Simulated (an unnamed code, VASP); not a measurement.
# Cross-check of NiPt between VASP and the unnamed code

One calculation is typed for both programs; each brings its own data sets. How far apart do they land? The cell is taken from a series of runs on this material, whose earlier steps may have relaxed, scaled, displaced or heated it; both programs get it as it stands.

Main program and level: unnamed code; plane waves, with VASP 6.6.1 beside it; PBEsol, DFT+U.

## Step 1: The starting structure

The structure is tetragonal, space group P4/mmm (No. 123). The conventional cell has a = 2.710 Å, b = 2.710 Å, c = 3.578 Å, α = 90.00°, β = 90.00°, γ = 90.00°. Nearest to Ni lie 8 Pt at 2.62 Å and 4 Ni at 2.71 Å. Nearest to Pt lie 8 Ni at 2.62 Å and 4 Pt at 2.71 Å. Farther neighbours are not listed.

## Step 2: unnamed code: relaxation of cell and atoms, PBEsol, DFT+U

The unnamed code runs on its default PAW (the set named soft_2) files.

The relaxed volume is the usual yardstick between codes: in a stiff, nearly cubic crystal its relative difference is about their pressure difference at one cell divided by the bulk modulus.

input.yaml reads:

```yaml
crystal:
  lattice:
    - [2.7099397941, 0.0, 0.0]
    - [0.0, 2.7099397941, 0.0]
    - [0.0, 0.0, 3.57832]
  atoms:
    - { symbol: Ni, position: [0.5, 0.5, 0.5], spin: 2.0 }
    - { symbol: Pt, position: [0.0, 0.0, 0.0] }
kpoints:
  mp_grid: { grid: [14, 14, 10] }
hamiltonian:
  xc: pbesol
  hubbard: { sites: [{ species: Ni, l: d, u_eff: 6.2 }] }
scf:
  occupations: { method: gaussian, width: 0.1 }
output:
  forces: true
  stress: true
  eigenvalues: true
  populations: true
magnetization:
  spin_polarized: true
relax:
  adjacent_minimum: "off"
  f_tol: 0.005
  max_steps: 60
  cell: { stress_tol: 0.03 }
```

Command:

```
$ dft run input.yaml --threads 4 --pin off --max-ram 8192MiB --backend cpu --events-out ev --progress --plain --runs-dir out
```

Numbers of over 12 decimals in the logs are rounded to 6 here.

The program printed:

```text
Ni: projections on atomic orbitals take those of the free atom [Ne] 3s2 3p6 3d8 4s2, of charge +0.00 (hamiltonian.pseudopotentials.projection_atoms); the dataset's partial waves leave at most 1.6e-6 of an orbital's norm unspanned inside its sphere
Pt: projections on atomic orbitals take those of the free atom [Kr 4d10 4f14] 5s2 5p6 5d9 6s1, of charge +0.00 (hamiltonian.pseudopotentials.projection_atoms); the dataset's partial waves leave at most 9.1e-5 of an orbital's norm unspanned inside its sphere
Engine: dft, x86_64-unknown-linux-gnu
Pseudopotentials: kind: paw
Pseudopotential: Ni, paw, valence charge 18, recommended cutoff 420 eV (normal), Ni.paw
Pseudopotential: Pt, paw, valence charge 18, recommended cutoff 420 eV (normal), Pt.paw
Functional definition: PBEsol
  exchange = pbesol_x
  correlation = pbesol_c
Crystal: 2 atoms, lattice volume = 26.278 Å³
Basis set: ecut = 420 eV, 519 PW (Γ), exchange–correlation on 40×40×48 points (8 copies of the dense FFT grid, shifted against one another)
Bands: 23, of which v1, the nominal top of the filled ones, is band 18 counted from 1 (17 counted from 0)
Symmetry: 16 space group operations
Space group: P4/mmm (ITA 123), of the structure as read, at distance tolerance 3.0e-5 Å
Magnetic group: BNS 123.339 (UNI 999), of the structure as read, at distance tolerance 3.0e-5 Å
k-points: 216 of 1960
Non-local potential: Ni, projectors of the file, l = 0: 3, l = 1: 2, l = 2: 3, l = 3: 1
Non-local potential: Pt, projectors of the file, l = 0: 3, l = 1: 2, l = 2: 2, l = 3: 1
PAW form: soft (Blöchl's): semilocal exchange-correlation on the pseudo side does not see the compensation charge
PAW frozen core: Ni, regenerated for the run's functional, and the local potential with it (the file was generated under x = pbe(κ = 0.804, μ = 0.219515), c = pbe(β = 0.066725))
PAW frozen core: Pt, regenerated for the run's functional, and the local potential with it (the file was generated under x = pbe(κ = 0.804, μ = 0.219515), c = pbe(β = 0.066725))
PAW one-centre angular grid: Ni, 590 points (default); XC on 64 Gauss nodes
PAW one-centre angular grid: Pt, 590 points (default); XC on 64 Gauss nodes
Initial density: superposition of atomic densities (chi_scale 0.1, normalization cell)
Starting moments: Σ|m| = 2 μB on 1 of 2 sites
Initial wavefunctions: pseudopotential atomic-orbital guess
Functional: x = pbesol(κ = 0.804, μ = 0.123457), c = pbesol(β = 0.046)
SCF iter   1: F=—  HF=-18188.355665 eV  |F-HF|=—  |Δ(HF+E_count)|=         —  Δρ=2.84e-1 (↑7.13e-2 ↓2.84e-1)  dr2=2.76e1  dr2_m=4.98e0  M=0.679 μB ∫|m|=0.746 μB  β_m=0.30  ethr=3.10e-3  ⟨swp⟩=4.9  Hψ=36811  notcnv=0
preconditioner: auto → none  [metal: Δε(μ)=0.000 eV  Ē_g=11.479 eV  σ=0.100 eV  W_gap=0.00  n_scr=6 (ndim 8)  ℏωp=32.4 eV  f_vac=0.000  D(μ)=3.37/eV (n_scr^D=48)  sad-step TF]
SCF iter   2: F=—  HF=-18186.342139 eV  |F-HF|=—  |Δ(HF+E_count)|=    2.01e0  Δρ=6.89e-2 (↑6.89e-2 ↓4.73e-2)  dr2=1.37e0  dr2_m=3.72e-1  M=1.334 μB ∫|m|=1.437 μB  β_m=0.30  ethr=3.10e-3  ⟨swp⟩=3.1  Hψ=24887  notcnv=0  defer=190
SCF iter   3: F=—  HF=-18185.973107 eV  |F-HF|=—  |Δ(HF+E_count)|=   3.69e-1  Δρ=6.26e-2 (↑2.72e-2 ↓6.26e-2)  dr2=5.49e-1  dr2_m=4.43e-1  M=1.178 μB ∫|m|=1.289 μB  β_m=0.30  ethr=3.10e-3  ⟨swp⟩=2.3  Hψ=19735  notcnv=0  defer=227
SCF iter   4: F=—  HF=-18186.033787 eV  |F-HF|=—  |Δ(HF+E_count)|=   6.07e-2  Δρ=2.93e-2 (↑2.45e-2 ↓2.93e-2)  dr2=3.96e-2  dr2_m=1.46e-1  M=1.221 μB ∫|m|=1.340 μB  β_m=0.30  ethr=1.52e-3  ⟨swp⟩=2.0  Hψ=13168  notcnv=0  defer=247
SCF iter   5: F=—  HF=-18186.107519 eV  |F-HF|=—  |Δ(HF+E_count)|=   7.37e-2  Δρ=1.70e-2 (↑1.70e-2 ↓1.59e-2)  dr2=1.02e-2  dr2_m=6.01e-2  M=1.247 μB ∫|m|=1.368 μB  β_m=1.00  ethr=1.10e-4  ⟨swp⟩=2.0  Hψ=19915  notcnv=0  defer=250
SCF iter   6: F=—  HF=-18186.157828 eV  |F-HF|=—  |Δ(HF+E_count)|=   5.03e-2  Δρ=7.04e-3 (↑2.90e-3 ↓7.04e-3)  dr2=5.98e-3  dr2_m=1.95e-3  M=1.248 μB ∫|m|=1.389 μB  β_m=0.30  ethr=2.82e-5  ⟨swp⟩=2.5  Hψ=17054  notcnv=0  defer=248
SCF iter   7: F=—  HF=-18186.203025 eV  |F-HF|=—  |Δ(HF+E_count)|=   4.52e-2  Δρ=4.06e-3 (↑3.73e-3 ↓4.06e-3)  dr2=8.42e-4  dr2_m=3.28e-3  M=1.247 μB ∫|m|=1.387 μB  β_m=0.30  ethr=1.66e-5  ⟨swp⟩=2.1  Hψ=19717  notcnv=0  defer=250
Mixer restart at iter 7: flushing history
spin-set hold released at iteration 7 (site moments contracting): the magnetisation degrees of freedom join the quasi-Newton model from the next iteration; the mixer history was flushed
SCF iter   8: F=—  HF=-18186.239098 eV  |F-HF|=—  |Δ(HF+E_count)|=   3.61e-2  Δρ=9.14e-3 (↑2.94e-3 ↓9.14e-3)  dr2=1.12e-2  dr2_m=7.56e-3  M=1.265 μB ∫|m|=1.403 μB  β_m=0.65  ethr=2.34e-6  ⟨swp⟩=2.0  Hψ=17517  notcnv=0  defer=251
[...]
relax step   4: F+E_penalty+E_count = -18186.68157053 eV  Δ(F+E_penalty+E_count) = -2.906e-4 eV  max|allowed force component| = 8.875e-30 eV/Å  Δτ_max = 0.0000 Å  P = +0.161 GPa  Ω = 27.306 Å³  energy of the carried Pulay correction = -5.450e-4 eV  (6 SCF iters, dr2 threshold 2.00e-7 eV, accepted)
[...]
relax step   5: F+E_penalty+E_count = -18186.68165421 eV  Δ(F+E_penalty+E_count) = -8.367e-5 eV  max|allowed force component| = 2.682e-29 eV/Å  Δτ_max = 0.0000 Å  P = -0.002 GPa  Ω = 27.336 Å³  energy of the carried Pulay correction = -5.710e-4 eV  (6 SCF iters, dr2 threshold 2.00e-7 eV, accepted)
[...]
relax step   6: F+E_penalty+E_count = -18186.68213803 eV  Δ(F+E_penalty+E_count) = -4.838e-4 eV  max|allowed force component| = 2.524e-29 eV/Å  Δτ_max = 0.0000 Å  P = -0.023 GPa  Ω = 27.336 Å³  stress off target by 2.33e-2 GPa  SCF on the basis re-selected at this cell (its energy is not comparable with the rows above)  (8 SCF iters)
basis re-selected at this cell: Δ(F+E_penalty+E_count) = -4.838e-4 eV, ΔP = -0.021 GPa vs the last step (what re-selecting the basis moved, of the pressure what is left beyond the Pulay correction that the steps carried, after the strain that the cell walked since its last selection, with what the two solves' SCF thresholds leave and, on support functions, any second-order correction that the steps lacked; it is no measure of the basis error at this ecutwfc). The dense FFT grid was sized anew with the basis: this SCF ran on 20×20×25 points, the steps before it on 20×20×24, so part of this shift can come from that change (see relax.cell in the input reference). [rest of the remark cut]
SCF converged after 8 iterations
Magnetization: 1.1354 μB (18.5677 up, 17.4323 down)
Absolute magnetization: 1.1659 μB (∫|ρ↑−ρ↓|, with the PAW one-centre terms)
Spin contamination: 0.0098 ħ² per cell (⟨S²⟩ above its minimum at these occupations)
Per-site moments (μB) at R_I (Å): [(1.019793, 1.097742), (0.108986, 1.097742)]
Free energy (F): -18186.682138 eV
Harris-Foulkes:  -18186.682138 eV  (|F-HF|=0.00e0)
Internal energy: -18186.674562 eV  (E = F + TS)
E sigma→0 (E₀):  -18186.678350 eV
Entropy (-TS):   -0.007576 eV (-3.788 meV/atom)
Fermi energy:    19.329468 eV
--- Per-component energies (eV) ---
  E_band       = -454.814162
  E_kinetic    = 920.385117
  E_local      = -5158.295996  (includes V_loc(G=0)·N_el)
  E_nonlocal   = 849.911432
  E_hartree    = 2096.960637
  E_xc         = -343.306000
  E_vxc        = -409.708080  (∫ρ·V_xc dr)
  E_hubbard    = 1.051832  (on-site DFT+U / exact-exchange correction)
  E_vhub       = -24.976211  (the Hubbard potential's part of the band-sum identity)
  E_paw        = -10918.102620  (= ΣΔE_a)
  E_vpaw       = -826.052287  (= ΣTr[D̂ρ^β])
  E_aug_tail   = 0.000659  (compensation charges beyond the density's cutoff)
  E_ewald      = -5635.763895
  E_core_change = 0.484270  (= ΣΔE_core)
  E_smearing   = -0.007576  (= −TS)
  E_closure    = -0.000000  (closes the sum)
  Σ components = -18186.682138   (vs F -18186.682138, Δ=0.00e0)
--- Forces (eV/Å), atoms counted from 1 ---
  atom   1  Ni    -0.00000000    -0.00000000     0.00000000
  atom   2  Pt     0.00000000     0.00000000     0.00000000
  max |Σ_I F_I| component: 5.05e-29 eV/Å
--- Stress (GPa, compression-positive) ---
       -0.023316       0.000000       0.000000
        0.000000      -0.023316       0.000000
        0.000000       0.000000      -0.021324
  P = ⅓ Tr σ = -0.0227 GPa (-0.227 kbar)
--- Band table (eV; the first three rows and the last of 432) ---
  k-point 0 ↑: bands = [... 14 lower, 16.3569, 16.5661, 19.0329, 19.0329, 19.3536, 22.3105, 29.7881, 31.2864, ... 1 higher]
  k-point 1 ↑: bands = [... 14 lower, 16.2958, 16.5773, 18.9303, 18.9303, 19.3381, 21.6837, 30.5785, 31.5528, ... 1 higher]
  k-point 2 ↑: bands = [... 14 lower, 16.1176, 16.6074, 18.6630, 18.6630, 19.2968, 20.3393, 32.3105, 32.3105, ... 1 higher]
  k-point 215 ↓: bands = [... 14 lower, 18.0198, 18.6035, 20.6862, 22.5158, 26.7400, 26.7400, 27.1860, 28.5068, ... 1 higher]
Occupation matrices written to <dir>
--- Relaxed structure (5 steps of the walk, 5 accepted, 1 SCFs on fresh bases) ---
  F+E_penalty+E_count = -18186.68213803 eV   max|allowed force component| = 2.524e-29 eV/Å   (the final SCF, on the basis selected at the relaxed cell)
  cell:  # Å, volume = 27.3362 Å³
    - [2.733583, 0, 0.0]
    - [0, 2.733583, 0.0]
    - [0.0, 0.0, 3.658257]
  atoms:
    - { symbol: Ni, position: [0.500000, 0.500000, 0.500000] }
    - { symbol: Pt, position: [0, 0, 0.0] }
--- Löwdin populations: 2 sites ---
  site symbol       q [e]    m [muB]
     0     Ni     17.5726     1.0286
     1     Pt     18.1029     0.1228
  spilling = 0.009014 (of n_electrons = 36.000000)
```

It took 35 s on 4 threads of Intel Xeon 6975P-C (Granite Rapids), shared host; peak memory 0.73 GiB.

In the SCF lines HF is the Harris–Foulkes energy and dr2 the Hartree energy of the density residual, in eV; the loop may stop once dr2 is under the threshold and the program's other checks hold. Hψ counts applications of the Hamiltonian.

(Part 1 of 2 ends here.)

[Lines on the potential files, build, host, timing and source positions are cut from VASP's logs without a mark.]

[Logs are printed without paths, hosts, clocks, repeated set-up lines and the standing remarks that a program may print on its own settings, such as how far it seeks lower states.]

[Hosts, paths, dates, database ids (printed as entryN), source tags and the programs' standing remarks are cut or masked in the printed files.]

[VASP runs that did not converge can be left out without a line of their own.]
